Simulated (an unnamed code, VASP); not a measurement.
## Cross-check of MnS between VASP and the unnamed code

Aim: how closely do two programs agree when they are given the same cell, functional and k mesh? The cell is taken from a series of runs on this material, whose earlier steps may have relaxed, scaled, displaced or heated it; both programs get it as it stands.

Calculated with the unnamed code; plane waves, with VASP 6.6.1 beside it; HSE06.

**1. Starting point**

The structure is cubic, space group Fm-3m (No. 225). The conventional cell has a = 5.209 Å, b = 5.209 Å, c = 5.209 Å, α = 90.00°, β = 90.00°, γ = 90.00°. Nearest to Mn lie 6 S at 2.60 Å. Nearest to S lie 6 Mn at 2.60 Å. Farther neighbours and most contacts between anions are not listed.

**2. The unnamed code: single point, HSE06**

The unnamed code runs on its default PAW (the set named soft_2) files.

A single point takes one fixed geometry, so differences don't come from the geometry; what else differs is listed under the comparison.

Contents of input.yaml:

```yaml
crystal:
  lattice:
    - [0.0, 2.6045, 2.6045]
    - [2.6045, 0.0, 2.6045]
    - [2.6045, 2.6045, 0.0]
  atoms:
    - { symbol: Mn, position: [0.0, 0.0, 0.0], spin: 5.0 }
    - { symbol: S, position: [0.5, 0.5, 0.5] }
magnetization:
  spin_polarized: true
kpoints:
  mp_grid: { grid: [4, 4, 4] }
scf:
  lower_state_search: "off"
  occupations: { method: fermi_dirac, width: 0.01 }
hamiltonian:
  xc: hse06
output:
  efg:
    contact_densities: true
    quadrupole_moments_barn: { Mn: 0.33, S: -0.0694 }
  forces: true
```

Command:

```console
> dft run input.yaml --threads 4 --pin off --max-ram 8192MiB --backend cpu --events-out ev --progress --plain --runs-dir out
```

Numbers of over 12 decimals in the logs are rounded to 6 here.

The program printed:

```text
Engine: dft, aarch64-unknown-linux-gnu
Pseudopotentials: kind: paw
Pseudopotential: Mn, paw, valence charge 15, recommended cutoff 420 eV (normal), Mn.paw
Pseudopotential: S, paw, valence charge 6, recommended cutoff 420 eV (normal), S.paw
Functional definition: HSE06
  parameter a = 0.25
  parameter omega = 0.11/bohr
  exchange = pbe_x - a*pbe_x_sr(omega) + a*exact_x_sr(omega)
  correlation = pbe_c
Crystal: 2 atoms, lattice volume = 35.335 Å³
Basis set: ecut = 420 eV, 701 PW (Γ), exchange–correlation on 50×50×50 points (8 copies of the dense FFT grid, shifted against one another)
Bands: 17, of which v1, the nominal top of the filled ones, is band 11 counted from 1 (10 counted from 0)
Symmetry: 48 space group operations
Space group: Fm-3m (ITA 225), of the structure as read, at distance tolerance 3.3e-5 Å
Magnetic group: BNS 225.116 (UNI 1618), of the structure as read, at distance tolerance 3.3e-5 Å
k-points: 8 of 64
Non-local potential: Mn, projectors of the file, l = 0: 3, l = 1: 2, l = 2: 3, l = 3: 1
Non-local potential: S, projectors of the file, l = 0: 2, l = 1: 2, l = 2: 2
PAW form: soft (Blöchl's): semilocal exchange-correlation on the pseudo side does not see the compensation charge
PAW frozen core: Mn, regenerated for the run's functional, and the local potential with it (the file was generated under x = pbe(κ = 0.804, μ = 0.219515), c = pbe(β = 0.066725))
PAW frozen core: S, regenerated for the run's functional, and the local potential with it (the file was generated under x = pbe(κ = 0.804, μ = 0.219515), c = pbe(β = 0.066725))
PAW one-centre angular grid: Mn, 590 points (default); XC on 64 Gauss nodes
PAW one-centre angular grid: S, 110 points (default); XC on 64 Gauss nodes
Initial density: superposition of atomic densities (chi_scale 0.1, normalization cell, long waves kept (reshape's long-wave potential 0.00 eV rms))
Starting moments: Σ|m| = 5 μB on 1 of 2 sites
Initial wavefunctions: pseudopotential atomic-orbital guess
Functional: x = pbe(κ = 0.804, μ = 0.219515), c = pbe(β = 0.066725), warm-up for x = pbe(κ = 0.804, μ = 0.219515) + 0.25 (exact − pbe) at short range (hse, ω = 0.207870 Å⁻¹), c = pbe(β = 0.066725); HSE06 as pw.x's `hse` composes it (authors' and Libxc's form: `xc: wpbeh`)
iter 1 solved again at ethr=3.40e-2 eV; its pass at ethr=1.00e-1 eV (dr2=7.13e0 eV) is discarded
SCF iter   1: F=—  HF=-4802.712522 eV  |F-HF|=—  |Δ(HF+E_count)|=         —  Δρ=1.11e-1 (↑3.60e-2 ↓1.11e-1)  dr2=7.05e0  dr2_m=6.19e-1  M=3.876 μB ∫|m|=3.954 μB  β_m=0.30  ethr=3.40e-2  ⟨swp⟩=2.5  Hψ=1374  notcnv=0
preconditioner: auto → none  [insulator: Δε(μ)=0.051 eV  Ē_g=9.683 eV  σ=0.010 eV  W_gap=0.85  n_scr=14 (ndim 8)  ℏωp=22.5 eV  f_vac=0.000  D(μ)=3.85/eV (n_scr^D=58)]
SCF iter   2: F=—  HF=-4802.214797 eV  |F-HF|=—  |Δ(HF+E_count)|=   4.98e-1  Δρ=5.74e-2 (↑5.74e-2 ↓1.45e-2)  dr2=1.61e0  dr2_m=2.43e-1  M=4.719 μB ∫|m|=4.719 μB  β_m=0.30  ethr=3.36e-2  ⟨swp⟩=3.6  Hψ=679  notcnv=0
SCF iter   3: F=—  HF=-4801.809776 eV  |F-HF|=—  |Δ(HF+E_count)|=   4.05e-1  Δρ=2.68e-2 (↑2.68e-2 ↓1.60e-2)  dr2=1.64e-1  dr2_m=1.28e-1  M=4.719 μB ∫|m|=4.719 μB  β_m=0.30  ethr=7.66e-3  ⟨swp⟩=3.4  Hψ=612  notcnv=0
Mixer restart at iter 3: flushing history
spin-set hold released at iteration 3 (the charge has settled, or the pull on large starting moments outlasts its swing): the magnetisation degrees of freedom join the quasi-Newton model from the next iteration; the mixer history was flushed
SCF iter   4: F=—  HF=-4801.800245 eV  |F-HF|=—  |Δ(HF+E_count)|=   9.53e-3  Δρ=1.66e-2 (↑1.04e-2 ↓1.66e-2)  dr2=3.04e-2  dr2_m=5.19e-2  M=4.719 μB ∫|m|=4.719 μB  β_m=0.38  ethr=7.79e-4  ⟨swp⟩=3.9  Hψ=729  notcnv=0
SCF iter   5: F=—  HF=-4801.811511 eV  |F-HF|=—  |Δ(HF+E_count)|=   1.13e-2  Δρ=1.07e-2 (↑1.07e-2 ↓7.65e-3)  dr2=1.01e-2  dr2_m=2.49e-2  M=4.719 μB ∫|m|=4.719 μB  β_m=0.52  ethr=1.45e-4  ⟨swp⟩=3.8  Hψ=655  notcnv=0
iter 6 solved again at ethr=5.78e-7 eV; its pass at ethr=4.82e-5 eV (dr2=1.21e-4 eV) is discarded
SCF iter   6: F=—  HF=-4801.818180 eV  |F-HF|=—  |Δ(HF+E_count)|=   6.67e-3  Δρ=1.22e-3 (↑1.22e-3 ↓6.82e-4)  dr2=1.40e-4  dr2_m=2.86e-4  M=4.719 μB ∫|m|=4.719 μB  β_m=0.53  ethr=5.78e-7  ⟨swp⟩=3.3  Hψ=1295  notcnv=0  defer=2
SCF iter   7: F=—  HF=-4801.818292 eV  |F-HF|=—  |Δ(HF+E_count)|=   1.12e-4  Δρ=4.36e-4 (↑4.36e-4 ↓2.56e-4)  dr2=3.70e-5  dr2_m=2.79e-5  M=4.719 μB ∫|m|=4.719 μB  β_m=0.75  ethr=5.78e-7  ⟨swp⟩=2.6  Hψ=544  notcnv=0  defer=1
[...]
SCF 1 converged in 11 iterations: F = -4801.818309 eV  dr2 = 1.06e-11
  greatest PAW one-centre occupation: 1.003 electrons in one spin orbital (limit 2), on the Mn atom at site 0 (counted from 0), in its partial waves of l = 1
Initial density: handed on by an earlier stage of this run
Starting moments: Σ|m| = 5 μB on 1 of 2 sites; this step starts from the density that it was given
Initial wavefunctions: those handed on with the density
Functional: x = pbe(κ = 0.804, μ = 0.219515) + 0.25 (exact − pbe) at short range (hse, ω = 0.207870 Å⁻¹), c = pbe(β = 0.066725); HSE06 as pw.x's `hse` composes it (authors' and Libxc's form: `xc: wpbeh`)
[...]
SCF iter   2: F=—  HF=-4802.773516 eV  |F-HF|=—  |Δ(HF+E_count)|=   6.96e-2  Δρ=1.91e-2 (↑1.91e-2 ↓1.48e-2)  dr2=2.14e-2  dr2_m=8.93e-2  M=5.000 μB ∫|m|=5.000 μB  β_m=0.65  ethr=2.28e-4  ⟨swp⟩=3.5  Hψ=625  notcnv=0
SCF iter   3: F=—  HF=-4802.791337 eV  |F-HF|=—  |Δ(HF+E_count)|=   1.78e-2  Δρ=6.60e-3 (↑6.60e-3 ↓2.68e-3)  dr2=1.83e-2  dr2_m=1.32e-3  M=5.000 μB ∫|m|=5.000 μB  β_m=0.58  ethr=1.01e-4  ⟨swp⟩=4.2  Hψ=890  notcnv=0
SCF iter   4: F=—  HF=-4802.781019 eV  |F-HF|=—  |Δ(HF+E_count)|=   1.03e-2  Δρ=7.61e-4 (↑7.02e-4 ↓7.61e-4)  dr2=1.11e-3  dr2_m=1.28e-5  M=5.000 μB ∫|m|=5.000 μB  β_m=0.64  ethr=8.40e-5  ⟨swp⟩=3.6  Hψ=744  notcnv=0
SCF iter   5: F=—  HF=-4802.780660 eV  |F-HF|=—  |Δ(HF+E_count)|=   3.59e-4  Δρ=6.32e-4 (↑6.32e-4 ↓3.58e-4)  dr2=1.44e-4  dr2_m=5.85e-5  M=5.000 μB ∫|m|=5.000 μB  β_m=0.59  ethr=5.01e-6  ⟨swp⟩=3.0  Hψ=715  notcnv=0
SCF iter   6: F=-4802.780594 eV  HF=-4802.780613 eV  |F-HF|=1.86e-5  |Δ(HF+E_count)|=   4.70e-5  Δρ=1.79e-4 (↑1.79e-4 ↓1.16e-4)  dr2=2.43e-5  dr2_m=3.24e-6  M=5.000 μB ∫|m|=5.000 μB  ethr=6.09e-7  ⟨swp⟩=2.3  Hψ=506  notcnv=0
SCF 2 stopped early in 6 iterations: F = -4802.780594 eV  dr2 = 2.43e-5
  greatest PAW one-centre occupation: 1.006 electrons in one spin orbital (limit 2), on the Mn atom at site 0 (counted from 0), in its partial waves of l = 1
hybrid outer 1: dexx = +8.328e-2 eV, tail = 2.77e-4 eV
Exchange kernel: α = 0.2500, screened, ω = 0.2079 Å⁻¹, Wigner–Seitz truncation, v(0) = 1012.5139 eV·Å³, q-mesh 4×4×4, nearest image of the exchange supercell L = 14.73 Å, pair-density grid 15×15×15, without the augmentation charges, whose exchange is taken in its separable form by FFT convolution over the k-point mesh (sized by the pseudopotential files, 24×24×24 at the most), smooth part of the exact exchange by density-matrix convolution
Frozen-core exchange: fock
SCF iter   1: F=—  HF=-4802.779691 eV  |F-HF|=—  |Δ(HF+E_count)|=         —  Δρ=9.68e-5 (↑9.68e-5 ↓5.09e-5)  dr2=2.56e-6  dr2_m=1.11e-6  M=5.000 μB ∫|m|=5.000 μB  β_m=0.30  ethr=6.59e-6  ⟨swp⟩=2.5  Hψ=573  notcnv=0
preconditioner: auto → none  [insulator: Δε(μ)=0.943 eV  Ē_g=12.232 eV  σ=0.010 eV  W_gap=1.00  n_scr=14 (ndim 8)  ℏωp=22.5 eV  f_vac=0.000  D(μ)=0.00/eV (n_scr^D=0)]
SCF iter   2: F=—  HF=-4802.779700 eV  |F-HF|=—  |Δ(HF+E_count)|=   8.58e-6  Δρ=7.72e-5 (↑7.72e-5 ↓5.47e-5)  dr2=2.85e-6  dr2_m=7.46e-7  M=5.000 μB ∫|m|=5.000 μB  β_m=0.62  ethr=9.67e-9  ⟨swp⟩=4.5  Hψ=746  notcnv=0
SCF iter   3: F=—  HF=-4802.779700 eV  |F-HF|=—  |Δ(HF+E_count)|=   4.57e-7  Δρ=2.52e-5 (↑2.52e-5 ↓1.48e-5)  dr2=7.88e-8  dr2_m=1.04e-7  M=5.000 μB ∫|m|=5.000 μB  β_m=0.65  ethr=9.67e-9  ⟨swp⟩=3.1  Hψ=516  notcnv=0
SCF iter   4: F=-4802.779700 eV  HF=-4802.779700 eV  |F-HF|=7.15e-9  |Δ(HF+E_count)|=   1.11e-7  Δρ=8.27e-6 (↑8.27e-6 ↓5.91e-6)  dr2=1.16e-8  dr2_m=1.29e-8  M=5.000 μB ∫|m|=5.000 μB  ethr=3.08e-10  ⟨swp⟩=4.1  Hψ=689  notcnv=0
SCF 3 converged in 4 iterations: F = -4802.779700 eV  dr2 = 1.16e-8
  Residual-converged pass: ⟨swp⟩=2.4  Hψ=420  notcnv=0  max |occ|·‖R‖ = 6.5e-6 eV (tolerance 6.7e-6 eV)  dr2=1.22e-8  dr2_m=1.28e-8  dr2_onsite=6.26e-9  max |Δocc| = 0.0e0
hybrid outer 2: dexx = +3.974e-6 eV, tail = 3.26e-7 eV, Δε = 1.03e-2 eV (about 4.50e-4 eV left of the loop's levels)
this state was not tested for a lower state beside it, because the functional holds exact exchange (a hybrid, or Hartree-Fock), whose exchange loop this test does not read (fock_operator); the stability check (scf.self_checks: high) cannot read this state: a pseudopotential is PAW: the check reads norm-conserving sets alone
hybrid SCF converged: 2 outer / 10 inner (+11 warm-up), last move |dexx| = 3.97e-6 eV, tail = 3.26e-7 eV
Magnetization: 5.0000 μB (13.0000 up, 8.0000 down)
Absolute magnetization: 5.0000 μB (∫|ρ↑−ρ↓|, with the PAW one-centre terms)
Spin contamination: 0.0078 ħ² per cell (⟨S²⟩ above its minimum at these occupations)
Per-site moments (μB) at R_I (Å): [(4.511784, 1.074356), (0.156499, 1.074356)]
Free energy (F): -4802.779700 eV
Frozen-core exchange: fock
Harris-Foulkes:  -4802.779700 eV  (|F-HF|=7.15e-9)
Internal energy: -4802.779700 eV  (E = F + TS)
E sigma→0 (E₀):  -4802.779700 eV
Fermi energy:    10.164921 eV
--- Per-component energies (eV) ---
  E_band       = -349.349432
  E_kinetic    = 406.236709
  E_local      = -2457.668342  (includes V_loc(G=0)·N_el)
  E_nonlocal   = 284.000850
  E_hartree    = 1009.126957
  E_xc         = -166.841437
  E_vxc        = -182.877213  (∫ρ·V_xc dr)
  E_exx        = -78.542499  (= α·E_x^exact, valence–valence)
  E_paw        = -1873.687842  (= ΣΔE_a)
  E_vpaw       = -260.210663  (= ΣTr[D̂ρ^β])
  E_aug_tail   = -0.000008  (compensation charges beyond the density's cutoff)
  E_ewald      = -1925.114175
  E_core_change = -0.289911  (= ΣΔE_core)
  E_smearing   = -0.000000  (= −TS)
  E_closure    = -0.000001  (closes the sum)
  Σ components = -4802.779700   (vs F -4802.779700, Δ=-9.09e-13)
--- Forces (eV/Å), atoms counted from 1 ---
  atom   1  Mn    -0.00000000     0.00000000    -0.00000000
  atom   2  S      0.00000000     0.00000000     0.00000000
  max |Σ_I F_I| component: 1.18e-30 eV/Å
--- PAW observables at the nuclei: V_zz in 10²¹ V/m², potentials from the cell's mean, atoms counted from 1 ---
  atom   1  Mn V_zz =    -0.000000   η = 0.0000   by run symmetry: forbidden   C_q = -0.0000 MHz
            electrostatic potential = -3028.752143 V   contact ρ = 87686.098800 e/Å³   contact ρ_s (e/Å³): all electrons -3.663190, valence +6.528348
  atom   2  S  V_zz =    +0.000000   η = 0.0000   by run symmetry: forbidden   C_q = -0.0000 MHz
            electrostatic potential = -1635.641477 V   contact ρ = 19742.527074 e/Å³   contact ρ_s (e/Å³): all electrons +2.658171, valence +2.662841
--- Band table (eV; the first three rows and the last of 16) ---
  k-point 0 ↑: bands = [... 7 lower, 4.7009, 4.7028, 4.7028, 7.9230, 7.9230, 7.9230, 12.5655]
  k-point 1 ↑: bands = [... 7 lower, 4.0336, 4.9168, 4.9168, 6.0546, 8.8551, 8.8551, 14.3345]
  k-point 2 ↑: bands = [... 7 lower, 3.5517, 5.1455, 5.1455, 5.7987, 9.6883, 9.6883, 13.4932]
  k-point 7 ↓: bands = [... 7 lower, 5.5952, 13.0477, 13.1487, 13.1487, 13.8493, 14.1196, 17.3489]
  guard bands above this table: 3 of the run's 17 bands. The solve was not asked for them (output.publish_guard_bands: true or output.eigenvalues: true publishes all)
```

It took 5.7 s on 4 threads of Arm Neoverse V1, shared host; peak memory 0.58 GiB.

(Part 1 of 2 ends here.)

[Lines on the potential files, build, host, timing and source positions are cut from VASP's logs without a mark.]

[Logs are printed without paths, hosts, clocks, repeated set-up lines and the standing remarks that a program may print on its own settings, such as how far it seeks lower states.]

[Hosts, paths, dates, database ids (printed as entryN), source tags and the programs' standing remarks are cut or masked in the printed files.]

[VASP runs that did not converge can be left out without a line of their own.]
